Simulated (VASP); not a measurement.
# CdSe (F-43m) in VASP: a series of runs, part 2 of 3

VASP 6.6.1.

### Step 3. Xc cell, LDA (Wigner)

File POSCAR:

```
CdSe
1.0
    0.0000000000      3.0702711986      3.0702711986
    3.0702711986      0.0000000000      3.0702711986
    3.0702711986      3.0702711986      0.0000000000
Cd Se
1 1
Direct
    0.0000000000      0.0000000000      0.0000000000
    0.2500000000      0.2500000000      0.2500000000
```

File INCAR.step1:

```
ALGO = Normal
EDIFF = 1E-7
EDIFFG = -0.005
ENCUT = 600
GGA = WI
GGA_COMPAT = F
IBRION = 2
ISIF = 3
ISMEAR = 0
LASPH = T
LCHARG = F
LREAL = F
LWAVE = F
NELM = 150
NSW = 60
PREC = Accurate
SIGMA = 0.02
```

File INCAR.step2:

```
ALGO = Normal
EDIFF = 1E-7
EDIFFG = -0.005
ENCUT = 600
GGA = WI
GGA_COMPAT = F
IBRION = 2
ISIF = 3
ISMEAR = 0
LASPH = T
LCHARG = F
LREAL = F
LWAVE = F
NELM = 150
NSW = 40
PREC = Accurate
SIGMA = 0.02
```

File INCAR.step3:

```
ALGO = Normal
EDIFF = 1E-7
ENCUT = 600
GGA = WI
GGA_COMPAT = F
ISIF = 2
ISMEAR = 0
LASPH = T
LCHARG = F
LREAL = F
LWAVE = F
NBANDS = 16
NELM = 150
PREC = Accurate
SIGMA = 0.02
```

File KPOINTS:

```
k-points
0
Gamma
  6 6 6
```

File KPOINTS_OPT:

```
path GXWKGLUWLK,UX
8
line-mode
reciprocal
 0.0000000000  0.0000000000  0.0000000000  G
 0.5000000000  0.0000000000  0.5000000000  X

 0.5000000000  0.0000000000  0.5000000000  X
 0.5000000000  0.2500000000  0.7500000000  W

 0.5000000000  0.2500000000  0.7500000000  W
 0.3750000000  0.3750000000  0.7500000000  K

 0.3750000000  0.3750000000  0.7500000000  K
 0.0000000000  0.0000000000  0.0000000000  G

 0.0000000000  0.0000000000  0.0000000000  G
 0.5000000000  0.5000000000  0.5000000000  L

 0.5000000000  0.5000000000  0.5000000000  L
 0.6250000000  0.2500000000  0.6250000000  U

 0.6250000000  0.2500000000  0.6250000000  U
 0.5000000000  0.2500000000  0.7500000000  W

 0.5000000000  0.2500000000  0.7500000000  W
 0.5000000000  0.5000000000  0.5000000000  L

 0.5000000000  0.5000000000  0.5000000000  L
 0.3750000000  0.3750000000  0.7500000000  K

 0.6250000000  0.2500000000  0.6250000000  U
 0.5000000000  0.0000000000  0.5000000000  X
```

Potentials or basis: VASP PAW LDA potentials, release 64 (Cd, Se).

The run is started by

```
$ cat potpaw_LDA.64/Cd/POTCAR potpaw_LDA.64/Se/POTCAR > POTCAR
$ cp INCAR.step1 INCAR
$ cp POSCAR.step1 POSCAR
$ mpirun -np 1 vasp_std > vasp.out
$ cp CONTCAR POSCAR
$ rm WAVECAR CHG
$ cp INCAR.step2 INCAR
$ mpirun -np 1 vasp_std > vasp.out
$ cp CONTCAR POSCAR
$ rm WAVECAR CHG
$ cp INCAR.step3 INCAR
$ mpirun -np 1 vasp_std > vasp.out
```

OUTCAR:

```text
EDIFF = 1E-7
   ENCUT = 600
   GGA = WI
   ISIF = 2
   ISMEAR = 0
   LASPH = T
   LREAL = F
   NELM = 150
   PREC = Accurate

 ion  position               nearest neighbor table
   1  0.000  0.000  0.000-   2 2.63   2 2.63   2 2.63   2 2.63
   2  0.250  0.250  0.250-   1 2.63   1 2.63   1 2.63   1 2.63

  LATTYP: Found a face centered cubic cell.
 ALAT       =     6.0796706716

  Lattice vectors:

 A1 = (   0.0000000000,   3.0398353358,   3.0398353358)
 A2 = (   3.0398353358,   0.0000000000,   3.0398353358)
 A3 = (   3.0398353358,   3.0398353358,   0.0000000000)

Analysis of symmetry for initial positions (statically):
=====================================================================
 Subroutine PRICEL returns:
 Original cell was already a primitive cell.

 Routine SETGRP: Setting up the symmetry group for a
 face centered cubic supercell.

 Subroutine GETGRP returns: Found 24 space group operations
 (whereof 24 operations were pure point group operations)
 out of a pool of 48 trial point group operations.

The static configuration has the point symmetry T_d .

Analysis of symmetry for dynamics (positions and initial velocities):
=====================================================================
 Subroutine PRICEL returns:
 Original cell was already a primitive cell.

 Routine SETGRP: Setting up the symmetry group for a
 face centered cubic supercell.

 Subroutine GETGRP returns: Found 24 space group operations
 (whereof 24 operations were pure point group operations)
 out of a pool of 48 trial point group operations.

The dynamic configuration has the point symmetry T_d .

 Subroutine INISYM returns: Found 24 space group operations
 (whereof 24 operations are pure point group operations),
 and found     1 'primitive' translations

----------------------------------------------------------------------------------------

                                     Primitive cell
[... 106 lines left out ...]
  Fermi-wavevector in a.u.,A,eV,Ry     =   1.120226  2.116920 17.074034  1.254906
  Thomas-Fermi vector in A             =   2.256871
   LORBIT       =      0    0 simple, 1 ext, 2 COOP (PROOUT), +10 PAW based schemes
   GGA     = WI    functional components
   LHFCALC =     F    Hartree Fock is set to
   AEXX    =    0.0000 exact exchange contribution
   IVDW    =     0    specifies the selected vdW correction
   LEPSILON=     F    determine dielectric tensor
   LRPA    =     F    only Hartree local field effects (RPA)

   CSHIFT  =0.1000    complex shift for real part using Kramers Kronig

   OMEGAMAX=  -1.0    maximum frequency
 non-spin polarized calculation
 Gauss-broadening in eV      SIGMA  =   0.02
  energy-cutoff  :      600.00
  volume of cell :       56.18
 maximum number of plane-waves:      1895
 NGX is ok and might be reduce to    36
   NGX = 17   NGY = 17   NGZ = 17

 number of electron      18.0000001 magnetization

 Free energy of the ion-electron system (eV)
  ---------------------------------------------------
  ext. energy  EPLUGINS =         0.00000000
  ---------------------------------------------------
  free energy    TOTEN  =        -1.05046436 eV

  energy without entropy =       -1.05046436  energy(sigma->0) =       -1.05046436

 E-fermi :   1.0950     XC(G=0):  -9.2454

 val. band max:        0.9796909690   @ k =   0.0000   0.0000   0.0000
 cond. band min:       1.2643412807   @ k =   0.0000   0.0000   0.0000
 fundamental gap:      0.2846503118
 Fermi energy:         1.0950427811

 k-point     1 :       0.0000    0.0000    0.0000
  band No.  band energies     occupation
      1     -11.6884      2.00000
      2      -6.8497      2.00000
      3      -6.8497      2.00000
      4      -6.8497      2.00000
      5      -6.4550      2.00000
      6      -6.4550      2.00000
[... 281 lines left out ...]
      3      -6.6308      2.00000
      4      -6.5234      2.00000
      5      -6.4268      2.00000
      6      -6.0035      2.00000
[... 8 lines left out ...]
     15      13.5423      0.00000
     16      13.8228      0.00000

------------------------ aborting loop because EDIFF is reached ----------------------------------------

  FORCE on cell =-STRESS in cart. coord.  units (eV):
  Direction    XX          YY          ZZ          XY          YZ          ZX
  --------------------------------------------------------------------------------------
  -------------------------------------------------------------------------------------
  Total       -0.0031290     -0.0031290     -0.0031290      0.0000000      0.0000000      0.0000000
  in kB       -0.0892366     -0.0892366     -0.0892366      0.0000000      0.0000000      0.0000000
  external PRESSURE =      -0.0892366 kB  Pullay stress =       0.0000000 kB

 VOLUME and BASIS-vectors are now :
 -----------------------------------------------------------------------------
  energy-cutoff  :      600.00
  volume of cell :       56.18
      direct lattice vectors                 reciprocal lattice vectors
     0.000000000  3.039835336  3.039835336    -0.164482594  0.164482594  0.164482594
     3.039835336  0.000000000  3.039835336     0.164482594 -0.164482594  0.164482594
     3.039835336  3.039835336  0.000000000     0.164482594  0.164482594 -0.164482594

 POSITION                                       TOTAL-FORCE (eV/Angst)
 -----------------------------------------------------------------------------------
      0.00000      0.00000      0.00000         0.000000      0.000000      0.000000
      1.51992      1.51992      1.51992        -0.000000     -0.000000     -0.000000
 -----------------------------------------------------------------------------------
    total drift:                               -0.000000     -0.000000     -0.000000

  FREE ENERGIE OF THE ION-ELECTRON SYSTEM (eV)
  ---------------------------------------------------
  free  energy   TOTEN  =        -1.0504643592 eV

  energy  without entropy=       -1.0504643592  energy(sigma->0) =       -1.05046436
```

OUTCAR.step1:

```text
EDIFF = 1E-7
   EDIFFG = -0.005
   ENCUT = 600
   GGA = WI
   IBRION = 2
   ISIF = 3
   ISMEAR = 0
   LASPH = T
   LREAL = F
   NELM = 150
   NSW = 60
   PREC = Accurate

[... 279 lines left out ...]
      2      -6.8499      2.00000
      3      -6.8499      2.00000
      4      -6.8499      2.00000
      5      -6.4553      2.00000
      6      -6.4553      2.00000
      7       0.9798      2.00000
      8       0.9798      2.00000
      9       0.9798      2.00000
     10       1.2643      0.00000
     11       6.6889      0.00000
     12       6.6889      0.00000
     13       6.6889      0.00000
[... 267 lines left out ...]
  FREE ENERGIE OF THE ION-ELECTRON SYSTEM (eV)
  ---------------------------------------------------
  free  energy   TOTEN  =        -1.0509456872 eV

  energy  without entropy=       -1.0509456872  energy(sigma->0) =       -1.05094569

 reached required accuracy - stopping structural energy minimisation
```

Wall time 82 s (1 thread of Intel Xeon Platinum 8488C (Sapphire Rapids), shared host); peak memory 0.19 GiB.

What came out:

| Item | Value |
| --- | --- |
| Free energy | -1.0505 eV |
| Relaxed volume | 28.09 Å³/atom |
| Relaxed cell | a = 4.299 Å, b = 4.299 Å, c = 4.299 Å, α = 60.00°, β = 60.00°, γ = 60.00° |
| Space group after relaxing (to 0.05 Å) | F-43m (No. 216) |
| Pressure after relaxing | 0.0 GPa |
| Band gap on the k mesh | 0.28 eV, direct |
| Band gap along the path | 0.28 eV, direct |

The path:
```
step  energy change (eV)  largest force (eV/Å)  pressure (GPa)  volume (Å³)
   1              0.0000                0.0000           -1.50        57.88
   2             -0.0073                0.0000            0.53        55.64
   3             -0.0082                0.0000           -0.01        56.18
```

Final structure:
```xyz
2
Lattice="0.0000 3.0398 3.0398 3.0398 0.0000 3.0398 3.0398 3.0398 0.0000" Properties=species:S:1:pos:R:3 pbc="T T T"
Cd    0.0000    0.0000    0.0000
Se    1.5199    1.5199    1.5199
```

Levels at the corners of the path, in eV from the valence-band top:
| point | band 6 | band 7 | band 8 | band 9 | band 10 | band 11 | band 12 | band 13 |
| --- | --- | --- | --- | --- | --- | --- | --- | --- |
| Γ | -7.44 | 0.00 | 0.00 | 0.00 | 0.28 | 5.71 | 5.71 | 5.71 |
| X | -7.09 | -4.21 | -1.93 | -1.93 | 2.81 | 3.54 | 8.79 | 9.96 |
| X | -7.09 | -4.21 | -1.93 | -1.93 | 2.81 | 3.54 | 8.79 | 9.96 |
| W | -6.95 | -4.12 | -2.33 | -2.33 | 4.90 | 4.95 | 6.19 | 7.29 |
| W | -6.95 | -4.12 | -2.33 | -2.33 | 4.90 | 4.95 | 6.19 | 7.29 |
| K | -6.99 | -4.15 | -2.64 | -1.58 | 3.43 | 4.96 | 7.96 | 8.40 |
| K | -6.99 | -4.15 | -2.64 | -1.58 | 3.43 | 4.96 | 7.96 | 8.40 |
| Γ | -7.44 | 0.00 | 0.00 | 0.00 | 0.28 | 5.71 | 5.71 | 5.71 |
| Γ | -7.44 | 0.00 | 0.00 | 0.00 | 0.28 | 5.71 | 5.71 | 5.71 |
| L | -7.15 | -4.55 | -0.78 | -0.78 | 2.12 | 6.22 | 6.22 | 7.09 |
| L | -7.15 | -4.55 | -0.78 | -0.78 | 2.12 | 6.22 | 6.22 | 7.09 |
| U | -6.99 | -4.15 | -2.64 | -1.58 | 3.43 | 4.96 | 7.96 | 8.40 |
| U | -6.99 | -4.15 | -2.64 | -1.58 | 3.43 | 4.96 | 7.96 | 8.40 |
| W | -6.95 | -4.12 | -2.33 | -2.33 | 4.90 | 4.95 | 6.19 | 7.29 |
| W | -6.95 | -4.12 | -2.33 | -2.33 | 4.90 | 4.95 | 6.19 | 7.29 |
| L | -7.15 | -4.55 | -0.78 | -0.78 | 2.12 | 6.22 | 6.22 | 7.09 |
| L | -7.15 | -4.55 | -0.78 | -0.78 | 2.12 | 6.22 | 6.22 | 7.09 |
| K | -6.99 | -4.15 | -2.64 | -1.58 | 3.43 | 4.96 | 7.96 | 8.40 |
| U | -6.99 | -4.15 | -2.64 | -1.58 | 3.43 | 4.96 | 7.96 | 8.40 |
| X | -7.09 | -4.21 | -1.93 | -1.93 | 2.81 | 3.54 | 8.79 | 9.96 |

### Step 4. Xc cell, Slater exchange only

POSCAR is that of step 3.

Changes to INCAR.step1 since step 3:

```diff
@@ -4,3 +4,3 @@
 ENCUT = 600
-GGA = WI
+GGA = SL
 GGA_COMPAT = F
```

Changes to INCAR.step2 since step 3:

```diff
@@ -4,3 +4,3 @@
 ENCUT = 600
-GGA = WI
+GGA = SL
 GGA_COMPAT = F
```

Changes to INCAR.step3 since step 3:

```diff
@@ -3,3 +3,3 @@
 ENCUT = 600
-GGA = WI
+GGA = SL
 GGA_COMPAT = F
```

KPOINTS is that of step 3.

KPOINTS_OPT is that of step 3.

Potentials or basis: VASP PAW PBE potentials, release 64 (Cd, Se).

The run is started by

```
$ cat potpaw_PBE.64/Cd/POTCAR potpaw_PBE.64/Se/POTCAR > POTCAR
$ cp INCAR.step1 INCAR
$ cp POSCAR.step1 POSCAR
$ mpirun -np 1 vasp_std > vasp.out
$ cp CONTCAR POSCAR
$ rm WAVECAR CHG
$ cp INCAR.step2 INCAR
$ mpirun -np 1 vasp_std > vasp.out
$ cp CONTCAR POSCAR
$ rm WAVECAR CHG
$ cp INCAR.step3 INCAR
$ mpirun -np 1 vasp_std > vasp.out
```

OUTCAR:

```text
EDIFF = 1E-7
   ENCUT = 600
   GGA = SL
   ISIF = 2
   ISMEAR = 0
   LASPH = T
   LREAL = F
   NELM = 150
   PREC = Accurate

 ion  position               nearest neighbor table
   1  0.000  0.000  0.000-   2 2.66   2 2.66   2 2.66   2 2.66
   2  0.250  0.250  0.250-   1 2.66   1 2.66   1 2.66   1 2.66

  LATTYP: Found a face centered cubic cell.
 ALAT       =     6.1448386298

  Lattice vectors:

 A1 = (   0.0000000000,   3.0724193149,   3.0724193149)
[... 486 lines left out ...]
------------------------ aborting loop because EDIFF is reached ----------------------------------------

  FORCE on cell =-STRESS in cart. coord.  units (eV):
  Direction    XX          YY          ZZ          XY          YZ          ZX
  --------------------------------------------------------------------------------------
  -------------------------------------------------------------------------------------
  Total       -0.0081971     -0.0081971     -0.0081971      0.0000000      0.0000000      0.0000000
  in kB       -0.2264123     -0.2264123     -0.2264123      0.0000000      0.0000000      0.0000000
  external PRESSURE =      -0.2264123 kB  Pullay stress =       0.0000000 kB

 VOLUME and BASIS-vectors are now :
 -----------------------------------------------------------------------------
  energy-cutoff  :      600.00
  volume of cell :       58.01
      direct lattice vectors                 reciprocal lattice vectors
     0.000000000  3.072419315  3.072419315    -0.162738204  0.162738204  0.162738204
     3.072419315  0.000000000  3.072419315     0.162738204 -0.162738204  0.162738204
     3.072419315  3.072419315  0.000000000     0.162738204  0.162738204 -0.162738204

 POSITION                                       TOTAL-FORCE (eV/Angst)
 -----------------------------------------------------------------------------------
      0.00000      0.00000      0.00000        -0.000000     -0.000000     -0.000000
      1.53621      1.53621      1.53621         0.000000      0.000000      0.000000
 -----------------------------------------------------------------------------------
    total drift:                                0.000000      0.000000      0.000000

  FREE ENERGIE OF THE ION-ELECTRON SYSTEM (eV)
  ---------------------------------------------------
  free  energy   TOTEN  =        -6.0585328017 eV

  energy  without entropy=       -6.0585328017  energy(sigma->0) =       -6.05853280
```

OUTCAR.step2:

```text
EDIFF = 1E-7
   EDIFFG = -0.005
   ENCUT = 600
   GGA = SL
   IBRION = 2
   ISIF = 3
   ISMEAR = 0
   LASPH = T
   LREAL = F
[... 474 lines left out ...]
      0.00000      0.00000      0.00000        -0.000000      0.000000      0.000000
      1.53621      1.53621      1.53621         0.000000     -0.000000      0.000000
 -----------------------------------------------------------------------------------
    total drift:                                0.000000      0.000000      0.000000

  FREE ENERGIE OF THE ION-ELECTRON SYSTEM (eV)
  ---------------------------------------------------
  free  energy   TOTEN  =        -6.0585328006 eV

  energy  without entropy=       -6.0585328006  energy(sigma->0) =       -6.05853280

 reached required accuracy - stopping structural energy minimisation
```

Run time: 69 s. Hardware: 1 thread of Intel Xeon Platinum 8488C (Sapphire Rapids), shared host; peak memory 0.19 GiB.

What came out:

| Item | Value |
| --- | --- |
| Free energy | -6.0585 eV |
| Relaxed volume | 29.00 Å³/atom |
| Relaxed cell | a = 4.345 Å, b = 4.345 Å, c = 4.345 Å, α = 60.00°, β = 60.00°, γ = 60.00° |
| Space group after relaxing (to 0.05 Å) | F-43m (No. 216) |
| Pressure after relaxing | 0.0 GPa |
| Band gap on the k mesh | 0.18 eV, direct |
| Band gap along the path | 0.18 eV, direct |

Final structure:
```
CELL_PARAMETERS angstrom
0.00000 3.07242 3.07242
3.07242 0.00000 3.07242
3.07242 3.07242 0.00000
ATOMIC_POSITIONS crystal
Cd 0.00000 0.00000 0.00000
Se 0.25000 0.25000 0.25000
```

Levels at the corners of the path, in eV from the valence-band top:
```tsv
point	band 5	band 6	band 7	band 8	band 9	band 10	band 11	band 12	band 13	band 14
Γ	-7.30	-7.30	0.00	0.00	0.00	0.18	5.65	5.65	5.65	9.13
X	-7.24	-6.98	-4.10	-1.85	-1.85	2.77	3.46	8.57	9.74	9.74
X	-7.24	-6.98	-4.10	-1.85	-1.85	2.77	3.46	8.57	9.74	9.74
W	-7.29	-6.85	-4.00	-2.25	-2.23	4.75	4.87	6.06	7.18	10.02
W	-7.29	-6.85	-4.00	-2.25	-2.23	4.75	4.87	6.06	7.18	10.02
K	-7.27	-6.89	-4.04	-2.54	-1.52	3.37	4.84	7.79	8.21	8.26
K	-7.27	-6.89	-4.04	-2.54	-1.52	3.37	4.84	7.79	8.21	8.26
Γ	-7.30	-7.30	0.00	0.00	0.00	0.18	5.65	5.65	5.65	9.13
Γ	-7.30	-7.30	0.00	0.00	0.00	0.18	5.65	5.65	5.65	9.13
L	-7.27	-7.03	-4.41	-0.75	-0.75	2.03	6.15	6.15	6.92	9.44
L	-7.27	-7.03	-4.41	-0.75	-0.75	2.03	6.15	6.15	6.92	9.44
U	-7.27	-6.89	-4.04	-2.54	-1.52	3.37	4.84	7.79	8.21	8.26
U	-7.27	-6.89	-4.04	-2.54	-1.52	3.37	4.84	7.79	8.21	8.26
W	-7.29	-6.85	-4.00	-2.25	-2.23	4.75	4.87	6.06	7.18	10.02
W	-7.29	-6.85	-4.00	-2.25	-2.23	4.75	4.87	6.06	7.18	10.02
L	-7.27	-7.03	-4.41	-0.75	-0.75	2.03	6.15	6.15	6.92	9.44
L	-7.27	-7.03	-4.41	-0.75	-0.75	2.03	6.15	6.15	6.92	9.44
K	-7.27	-6.89	-4.04	-2.54	-1.52	3.37	4.84	7.79	8.21	8.26
U	-7.27	-6.89	-4.04	-2.54	-1.52	3.37	4.84	7.79	8.21	8.26
X	-7.24	-6.98	-4.10	-1.85	-1.85	2.77	3.46	8.57	9.74	9.74
```

Caveat: the PAW data sets were made with another functional, which shifts forces and pressure a little.

[end of part 2 of 3]
